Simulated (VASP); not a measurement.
### Question
What does r2SCAN meta-GGA, VASP's PBE PAW potentials (set 64) in VASP give for GdN (rock salt)?

### Answer

The space group is Fm-3m (225) and the cell is a = 4.965 Å, b = 4.965 Å, c = 4.965 Å, α = 90.00°, β = 90.00°, γ = 90.00°. The volume per atom comes out as 15.30 Å³/atom, the band gap (over mesh and band path) comes out as 0.32 eV and the smallest direct gap (over mesh and band path) is 0.58 eV. The band-edge character comes out as indirect, Γ to X and the density comes out as 9.30 g/cm³.
Measured: a 4.974 Å (computed value off by -0.2 %), as given by F. Natali et al., Progress in Materials Science (2013), arXiv:1208.2410. The calculation is for a static lattice, while the measured a holds thermal and zero-point effects, which are part of the difference. The 4f electrons are frozen in the core of the lanthanide potential, so 4f levels, which can set the real gap, and their magnetism are missing.

The compound is GdN in the rock salt structure. It was relaxed first. Symmetry was kept, so distortions that lower it aren't found.
